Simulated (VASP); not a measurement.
**Co3Sn2S2: input slips in a magnetic run and what they do**

Some runs on the magnet Co3Sn2S2 get a fault in the input on purpose. Which of them show, and how? The starting structure is a measured crystal structure from the Crystallography Open Database. The reference starts from ferromagnetic moments.

Main program and level: VASP 6.6.1; Kohn-Sham DFT with plane waves and PAW; PBEsol.

## Step 1: Set-up

It takes space group R-3m (No. 166, trigonal). Conventional cell: a = 5.357 Å, b = 5.357 Å, c = 13.127 Å, α = 90.00°, β = 90.00°, γ = 120.00°. Sn has 6 Co at 2.68 Å and 6 S at 3.16 Å nearest. Nearest to Sn lie 6 Co at 2.68 Å and 2 S at 2.85 Å. Nearest to Co lie 2 S at 2.17 Å. S has 3 Co at 2.17 Å and 4 Sn at 2.85 to 3.16 Å nearest. Farther neighbours and most contacts between anions are not listed.

As a file:

```cif
data_structure
_symmetry_space_group_name_H-M 'R-3m:H'
_symmetry_Int_Tables_number 166
_cell_length_a 5.3574
_cell_length_b 5.3574
_cell_length_c 13.1274
_cell_angle_alpha 90.000
_cell_angle_beta 90.000
_cell_angle_gamma 120.000
_cell_volume 326.30
loop_
_atom_site_label
_atom_site_type_symbol
_atom_site_symmetry_multiplicity
_atom_site_Wyckoff_symbol
_atom_site_fract_x
_atom_site_fract_y
_atom_site_fract_z
_atom_site_occupancy
Sn1 Sn 3 a 0.00000 0.00000 0.00000 1
Sn2 Sn 3 b 0.66667 0.33333 0.83333 1
Co1 Co 9 d 0.16667 0.83333 0.83333 1
S1 S 6 c 0.00000 0.00000 0.71700 1
```

## Step 2: Reference run

INCAR reads:

```
SYSTEM = Co3Sn2S2
PREC = Accurate
ENCUT = 400
EDIFF = 1E-06
NELM = 150
ISMEAR = 1
SIGMA = 0.15
LREAL = .FALSE.
ALGO = Normal
GGA = PS
NBANDS = 45
ISPIN = 2
MAGMOM = 0 0 2 2 2 0 0
LMAXMIX = 4
LORBIT = 11
LWAVE = .FALSE.
LCHARG = .FALSE.
KPAR = 4
```

POSCAR reads:

```
Co3Sn2S2
1.0
    2.6786950000      1.5465452793      4.3758000000
   -2.6786950000      1.5465452793      4.3758000000
    0.0000000000     -3.0930905587      4.3758000000
Sn Co S
2 3 2
Direct
    0.0000000000      0.0000000000      0.0000000000
    0.5000000000      0.5000000000      0.5000000000
    0.0000000000      0.5000000000      0.0000000000
    0.5000000000      0.0000000000      0.0000000000
    0.0000000000      0.0000000000      0.5000000000
    0.7170000000      0.7170000000      0.7170000000
    0.2830000000      0.2830000000      0.2830000000
```

KPOINTS reads:

```
Automatic mesh
0
Gamma
8 8 8
0 0 0
```

PAW data sets: Sn_d, Co and S (PBE family, release 64).

Launch:

```console
> mpirun -np 4 vasp_std
```

Log:

```text
[banner, memory and clock lines left out]
running    4 mpi-ranks, on    1 nodes
 distrk:  each k-point on    1 cores,    4 groups
 distr:  one band on    1 cores,    1 groups

 POSCAR found type information on POSCAR SnCoS
 POSCAR found :  3 types and       7 ions
|                                                                             |
|               ----> ADVICE to this user running VASP <----                  |
|                                                                             |
|     You enforced a specific xc type in the INCAR file but a different       |
|     [... a line on the potential file left out ...]
|     I HOPE YOU KNOW WHAT YOU ARE DOING!                                     |
|                                                                             |

 LDA part: xc-table for (Slater+PW92), standard interpolation
 POSCAR, INCAR and KPOINTS ok, starting setup
 FFT: planning ... GRIDC
 FFT: planning ... GRID_SOFT
 FFT: planning ... GRID
 WAVECAR not read
 entering main loop
       N       E                     dE             d eps       ncg     rms          rms(c)
DAV:   1     0.613499550858E+03    0.61350E+03   -0.24980E+04 11931   0.179E+03
DAV:   2     0.520020331160E+02   -0.56150E+03   -0.53618E+03 11700   0.482E+02
DAV:   3    -0.402380204035E+02   -0.92240E+02   -0.88019E+02 12566   0.184E+02
DAV:   4    -0.461088870555E+02   -0.58709E+01   -0.57710E+01 13646   0.486E+01
DAV:   5    -0.463019370983E+02   -0.19305E+00   -0.19284E+00 15099   0.852E+00    0.241E+01
DAV:   6    -0.537815723269E+02   -0.74796E+01   -0.53758E+01 13394   0.840E+01    0.300E+01
DAV:   7    -0.434091975922E+02    0.10372E+02   -0.26371E+01 13536   0.717E+01    0.761E+00
DAV:   8    -0.435395206684E+02   -0.13032E+00   -0.35724E+00 14179   0.101E+01    0.384E+00
DAV:   9    -0.435037043519E+02    0.35816E-01   -0.36778E-01 13860   0.587E+00    0.166E+00
DAV:  10    -0.435033683769E+02    0.33598E-03   -0.32840E-02 15458   0.125E+00    0.988E-01
DAV:  11    -0.435053846560E+02   -0.20163E-02   -0.10285E-02 16811   0.801E-01    0.478E-01
DAV:  12    -0.435062598072E+02   -0.87515E-03   -0.32471E-03 15995   0.461E-01    0.183E-01
DAV:  13    -0.435063575956E+02   -0.97788E-04   -0.45522E-04 14753   0.128E-01    0.795E-02
DAV:  14    -0.435063607306E+02   -0.31350E-05   -0.38957E-05 15036   0.409E-02    0.361E-02
DAV:  15    -0.435063614644E+02   -0.73377E-06   -0.13619E-05 14051   0.295E-02    0.103E-02
DAV:  16    -0.435063617724E+02   -0.30805E-06   -0.15111E-06  8039   0.849E-03
   1 F= -.43506362E+02 E0= -.43508665E+02  d E =0.690849E-02  mag=     0.9969
```

Elapsed: 3.1 min, on 4 MPI ranks of Intel Xeon Platinum 8488C (Sapphire Rapids), shared host; peak memory 1.9 GiB.

Lines that name or quote the potential files are left out of all logs, and their timing lines are given in words.

OUTCAR, selected parts (step 2):

```text
ion  position               nearest neighbor table
   1  0.000  0.000  0.000-   3 2.68   4 2.68   3 2.68   4 2.68   5 2.68   5 2.68   6 3.16   7 3.16
                             6 3.16   7 3.16   6 3.16   7 3.16
   2  0.500  0.500  0.500-   5 2.68   5 2.68   4 2.68   3 2.68   3 2.68   4 2.68   6 2.85   7 2.85

  LATTYP: Found a trigonal (rhomboedric) cell.
 ALAT       =     5.3586224763
 COS(alpha) =     0.5002299723

 Subroutine GETGRP returns: Found 12 space group operations
 (whereof 12 operations were pure point group operations)

The static configuration has the point symmetry D_3d.

 Found     65 irreducible k-points:

   k-points           NKPTS =     65   k-points in BZ     NKDIM =     65   number of bands    NBANDS=     45

   dimension x,y,z NGX =    36 NGY =   36 NGZ =   36
   dimension x,y,z NGXF=    72 NGYF=   72 NGZF=   72

   ENCUT  =  400.0 eV  29.40 Ry    5.42 a.u.   8.74  8.74  8.74*2*pi/ulx,y,z

   NELECT =      67.0000    total number of electrons

 k-points in reciprocal lattice and weights: Automatic mesh
   0.00000000  0.00000000  0.00000000       0.002
   0.12500000  0.00000000  0.00000000       0.012
   0.25000000  0.00000000  0.00000000       0.012
   0.37500000  0.00000000  0.00000000       0.012
   0.50000000  0.00000000  0.00000000       0.006
   0.12500000  0.12500000  0.00000000       0.012
   0.25000000  0.12500000  0.00000000       0.023
   0.37500000  0.12500000  0.00000000       0.023
   0.50000000  0.12500000  0.00000000       0.023
[...]
-0.37500000  0.50000000  0.37500000       0.012
   0.50000000  0.50000000  0.50000000       0.002

 average (electrostatic) potential at core
       1 -97.3326       2 -97.2233       3 -78.5930       4 -78.5930       5 -78.5930
       6 -83.0260       7 -83.0260

 E-fermi :   9.6067

 spin component 1
 k-point     1 :       0.0000    0.0000    0.0000
  band No.  band energies     occupation
    ...
     32       8.6768      1.00000
     33       8.6768      1.00000
     34       9.2896      1.00543
     35       9.5802      0.64696
     36       9.5802      0.64696
     37       9.7110      0.04171
     38      10.2206     -0.00000
     39      12.9740      0.00000
     40      12.9740      0.00000
     41      13.4211      0.00000
    ...

 k-point     2 :       0.1250    0.0000    0.0000
  band No.  band energies     occupation
    ...
     31       8.6127      1.00000
     32       8.7086      1.00000
     33       8.7193      1.00000
     34       9.3410      1.01557
     35       9.5897      0.59513
     36       9.6417      0.30806
     37      10.0593     -0.00008
     38      10.3298     -0.00000
     39      12.6256      0.00000
     40      12.7553      0.00000
    ...

 k-point     3 :       0.2500    0.0000    0.0000
  band No.  band energies     occupation
    ...
     31       8.5846      1.00000
     32       8.7032      1.00000
     33       8.8052      1.00000
     34       9.5256      0.89149
     35       9.5324      0.86735
     36       9.8677     -0.01684
     37      10.4620     -0.00000
     38      11.0807     -0.00000
     39      12.1816     -0.00000
     40      12.4511     -0.00000
    ...

 k-point     4 :       0.3750    0.0000    0.0000
  band No.  band energies     occupation
    ...
     30       8.5356      1.00000
     31       8.6106      1.00000
     32       8.6272      1.00000
     33       8.9945      1.00000
     34       9.4794      1.00150
     35       9.7098      0.04460
     36      10.2774     -0.00000
     37      10.3893     -0.00000
     38      11.9581     -0.00000
     39      11.9719     -0.00000
    ...

 k-point     5 :       0.5000    0.0000    0.0000
  band No.  band energies     occupation
    ...
     30       8.4819      1.00000
     31       8.5856      1.00000
     32       8.6712      1.00000
     33       9.1545      1.00009
     34       9.6004      0.53545
     35       9.7659     -0.03040
     36      10.0132     -0.00043
     37      10.9352     -0.00000
     38      11.4578     -0.00000
     39      11.9253     -0.00000
    ...

 k-point     6 :       0.1250    0.1250    0.0000
  band No.  band energies     occupation
    ...
     30       8.2737      1.00000
     31       8.6124      1.00000
     32       8.6950      1.00000
     33       8.7222      1.00000
     34       9.3134      1.00922
     35       9.6955      0.08354
     36       9.7766     -0.03400
     37      10.0104     -0.00047
     38      10.4493     -0.00000
     39      12.3811     -0.00000
    ...

  Total       -3.6144708     -3.6144708     -4.1671918      0.0000000      0.0000000      0.0000000
  in kB      -53.2427745    -53.2427745    -61.3846024      0.0000000      0.0000000      0.0000000
  external PRESSURE =     -55.9567171 kB  Pullay stress =       0.0000000 kB

  energy-cutoff  :      400.00
  volume of cell :      108.77
      direct lattice vectors                 reciprocal lattice vectors
     2.678695000  1.546545279  4.375800000     0.186658056  0.107767079  0.076176547
    -2.678695000  1.546545279  4.375800000    -0.186658056  0.107767079  0.076176547
     0.000000000 -3.093090559  4.375800000     0.000000000 -0.215534157  0.076176547

 POSITION                                       TOTAL-FORCE (eV/Angst)
 -----------------------------------------------------------------------------------
      0.00000      0.00000      0.00000         0.000000     -0.000000      0.000000
      0.00000     -0.00000      6.56370         0.000000     -0.000000     -0.000000
     -1.33935      0.77327      2.18790         0.000000     -0.000000     -0.000000
      1.33935      0.77327      2.18790        -0.000000     -0.000000      0.000000
      0.00000     -1.54655      2.18790        -0.000000     -0.000000      0.000000
      0.00000     -0.00000      9.41235         0.000000     -0.000000      0.769528
      0.00000     -0.00000      3.71505         0.000000      0.000000     -0.769528
 -----------------------------------------------------------------------------------
    total drift:                               -0.000000      0.000000      0.000000

  FREE ENERGIE OF THE ION-ELECTRON SYSTEM (eV)
  ---------------------------------------------------
  free  energy   TOTEN  =       -43.5063617724 eV

  energy  without entropy=      -43.5132702613  energy(sigma->0) =      -43.50866460

 total charge
# of ion       s       p       d       tot
------------------------------------------
    1        1.166   1.029  10.039  12.233
    2        1.172   1.049  10.046  12.266
    3        0.403   0.530   7.488   8.421
    4        0.403   0.530   7.488   8.421
    5        0.403   0.530   7.488   8.421
    6        1.337   2.318   0.000   3.655
    7        1.337   2.318   0.000   3.655
--------------------------------------------------
tot          6.221   8.304  42.549  57.075

 magnetization (x)
# of ion       s       p       d       tot
------------------------------------------
    1        0.007  -0.020  -0.004  -0.017
    2        0.018  -0.024  -0.003  -0.009
    3       -0.000  -0.005   0.346   0.341
    4       -0.000  -0.005   0.346   0.341
    5       -0.000  -0.005   0.346   0.341
    6       -0.001   0.011   0.000   0.011
    7       -0.001   0.011   0.000   0.011
--------------------------------------------------
tot          0.022  -0.038   1.032   1.017

[... 6 further parts left out ...]
```

The PAW data sets were made with PBE, which is usual practice but a small mismatch for other functionals. At this level the cell is under a tension of 5.6 GPa, so at these settings it is away from equilibrium.

Reference: the moments inside the Co spheres have a mean size of 0.34 μB, and the cell carries 1.00 μB, with no gap.

## Step 3: Run with a smearing far too wide

A slip made on purpose: a smearing far too wide. Against step 2 the input has ISMEAR = -1 and SIGMA = 0.8 (also changed: NELM).

INCAR: that of step 2 with these lines changed.

```diff
@@ -4,5 +4,5 @@
 EDIFF = 1E-06
-NELM = 150
-ISMEAR = 1
-SIGMA = 0.15
+NELM = 60
+ISMEAR = -1
+SIGMA = 0.8
 LREAL = .FALSE.
```

POSCAR is that of step 2.

KPOINTS is that of step 2.

Launch:

```console
> mpirun -np 4 vasp_std
```

Log:

```text
[banner, memory and clock lines left out]
running    4 mpi-ranks, on    1 nodes
[...]
[... a notice as in an earlier step ...]

 LDA part: xc-table for (Slater+PW92), standard interpolation
 POSCAR, INCAR and KPOINTS ok, starting setup
[...]
entering main loop
       N       E                     dE             d eps       ncg     rms          rms(c)
DAV:   1     0.611321495829E+03    0.61132E+03   -0.24980E+04 11931   0.179E+03
DAV:   2     0.480330912225E+02   -0.56329E+03   -0.53771E+03 11700   0.483E+02
DAV:   3    -0.458227192817E+02   -0.93856E+02   -0.89511E+02 12566   0.184E+02
DAV:   4    -0.519323572601E+02   -0.61096E+01   -0.59836E+01 13646   0.491E+01
[...]
DAV:  13    -0.489133431269E+02   -0.49907E-04   -0.26640E-04 14239   0.119E-01    0.702E-02
DAV:  14    -0.489133481404E+02   -0.50135E-05   -0.20549E-05 14739   0.356E-02    0.294E-02
DAV:  15    -0.489133482994E+02   -0.15898E-06   -0.88290E-06 13891   0.180E-02
   1 F= -.48913348E+02 E0= -.43635965E+02  d E =-.105548E+02  mag=     0.0012
```

The job ended after 3.1 min (4 MPI ranks; peak memory 1.8 GiB).

OUTCAR, selected parts (step 3):

```text
  Total        3.4572271      3.4572271      4.5705555      0.0000000     -0.0000000     -0.0000000
  in kB       50.9265054     50.9265054     67.3263313      0.0000000     -0.0000000     -0.0000000
  external PRESSURE =      56.3931141 kB  Pullay stress =       0.0000000 kB

 POSITION                                       TOTAL-FORCE (eV/Angst)
 -----------------------------------------------------------------------------------
      0.00000      0.00000      0.00000         0.000000     -0.000000      0.000000
      0.00000     -0.00000      6.56370         0.000000     -0.000000      0.000000
     -1.33935      0.77327      2.18790        -0.000000     -0.000000      0.000000
      1.33935      0.77327      2.18790         0.000000     -0.000000      0.000000
      0.00000     -1.54655      2.18790         0.000000     -0.000000     -0.000000
      0.00000     -0.00000      9.41235         0.000000      0.000000     -0.495472
      0.00000     -0.00000      3.71505         0.000000     -0.000000      0.495472
 -----------------------------------------------------------------------------------
    total drift:                               -0.000000      0.000000      0.000000

  FREE ENERGIE OF THE ION-ELECTRON SYSTEM (eV)
  ---------------------------------------------------
  free  energy   TOTEN  =       -48.9133482994 eV

  energy  without entropy=      -38.3585817590  energy(sigma->0) =      -43.63596503

 magnetization (x)
# of ion       s       p       d       tot
------------------------------------------
    1        0.000  -0.000  -0.000  -0.000
    2        0.000  -0.000  -0.000  -0.000
    3        0.000   0.000   0.000   0.000
    4        0.000   0.000   0.000   0.000
    5        0.000   0.000   0.000   0.000
    6        0.000   0.000   0.000   0.000
    7        0.000   0.000   0.000   0.000
--------------------------------------------------
tot          0.000   0.000   0.001   0.001

[... 2 parts as in an earlier step ...]

[... 1 further part left out ...]
[key lines of the parts left out:]
E-fermi :   9.7772
```

A smearing far too wide: the moments inside the Co spheres have a mean size of 0.00 μB, and the cell carries 0.00 μB, with no gap.

## Step 4: Run with a list of starting moments that is one short

A slip made on purpose: a list of starting moments that is one short. Against step 2 the input has MAGMOM = 1 1 1 1 1 1 (also changed: NELM).

INCAR: that of step 3 with these lines changed.

```diff
@@ -5,4 +5,4 @@
 NELM = 60
-ISMEAR = -1
-SIGMA = 0.8
+ISMEAR = 1
+SIGMA = 0.15
 LREAL = .FALSE.
@@ -12,3 +12,3 @@
 ISPIN = 2
-MAGMOM = 0 0 2 2 2 0 0
+MAGMOM = 1 1 1 1 1 1
 LMAXMIX = 4
```

POSCAR is that of step 3.

KPOINTS is that of step 3.

Launch:

```console
> mpirun -np 4 vasp_std
```

Log:

```text
running    4 mpi-ranks, on    1 nodes
[...]
-----------------------------------------------------------------------------
|                                                                             |
|     EEEEEEE  RRRRRR   RRRRRR   OOOOOOO  RRRRRR      ###     ###     ###     |
|     E        R     R  R     R  O     O  R     R     ###     ###     ###     |
|     E        R     R  R     R  O     O  R     R     ###     ###     ###     |
|     EEEEE    RRRRRR   RRRRRR   O     O  RRRRRR       #       #       #      |
|     E        R   R    R   R    O     O  R   R                               |
|     E        R    R   R    R   O     O  R    R      ###     ###     ###     |
|     EEEEEEE  R     R  R     R  OOOOOOO  R     R     ###     ###     ###     |
|                                                                             |
|     ERROR: You have set 6 value(s) for MAGMOM; however for                  |
|     spin-polarized calculations (ISPIN=2), MAGMOM has to be a list of       |
|     NIONS values. NIONS=7 in your calculation.                              |
|                                                                             |
|       ---->  I REFUSE TO CONTINUE WITH THIS SICK JOB ... BYE!!! <----       |
|                                                                             |
 -----------------------------------------------------------------------------

1
1
1
1
```

Elapsed: 4.8 s, on 4 MPI ranks.

VASP stopped with this message: “ERROR: You have set 6 value(s) for MAGMOM; however for spin-polarized calculations (ISPIN=2), MAGMOM has to be a list of NIONS values. NIONS=7 in your calculation”.

(Continued in part 2 of 2.)

[Lines on the potential files, build, host, timing and source positions are cut from VASP's logs without a mark.]

[Logs are printed without paths, hosts, clocks, repeated set-up lines and the standing remarks that a program may print on its own settings, such as how far it seeks lower states.]

[Hosts, paths, dates, database ids (printed as entryN), source tags and the programs' standing remarks are cut or masked in the printed files.]
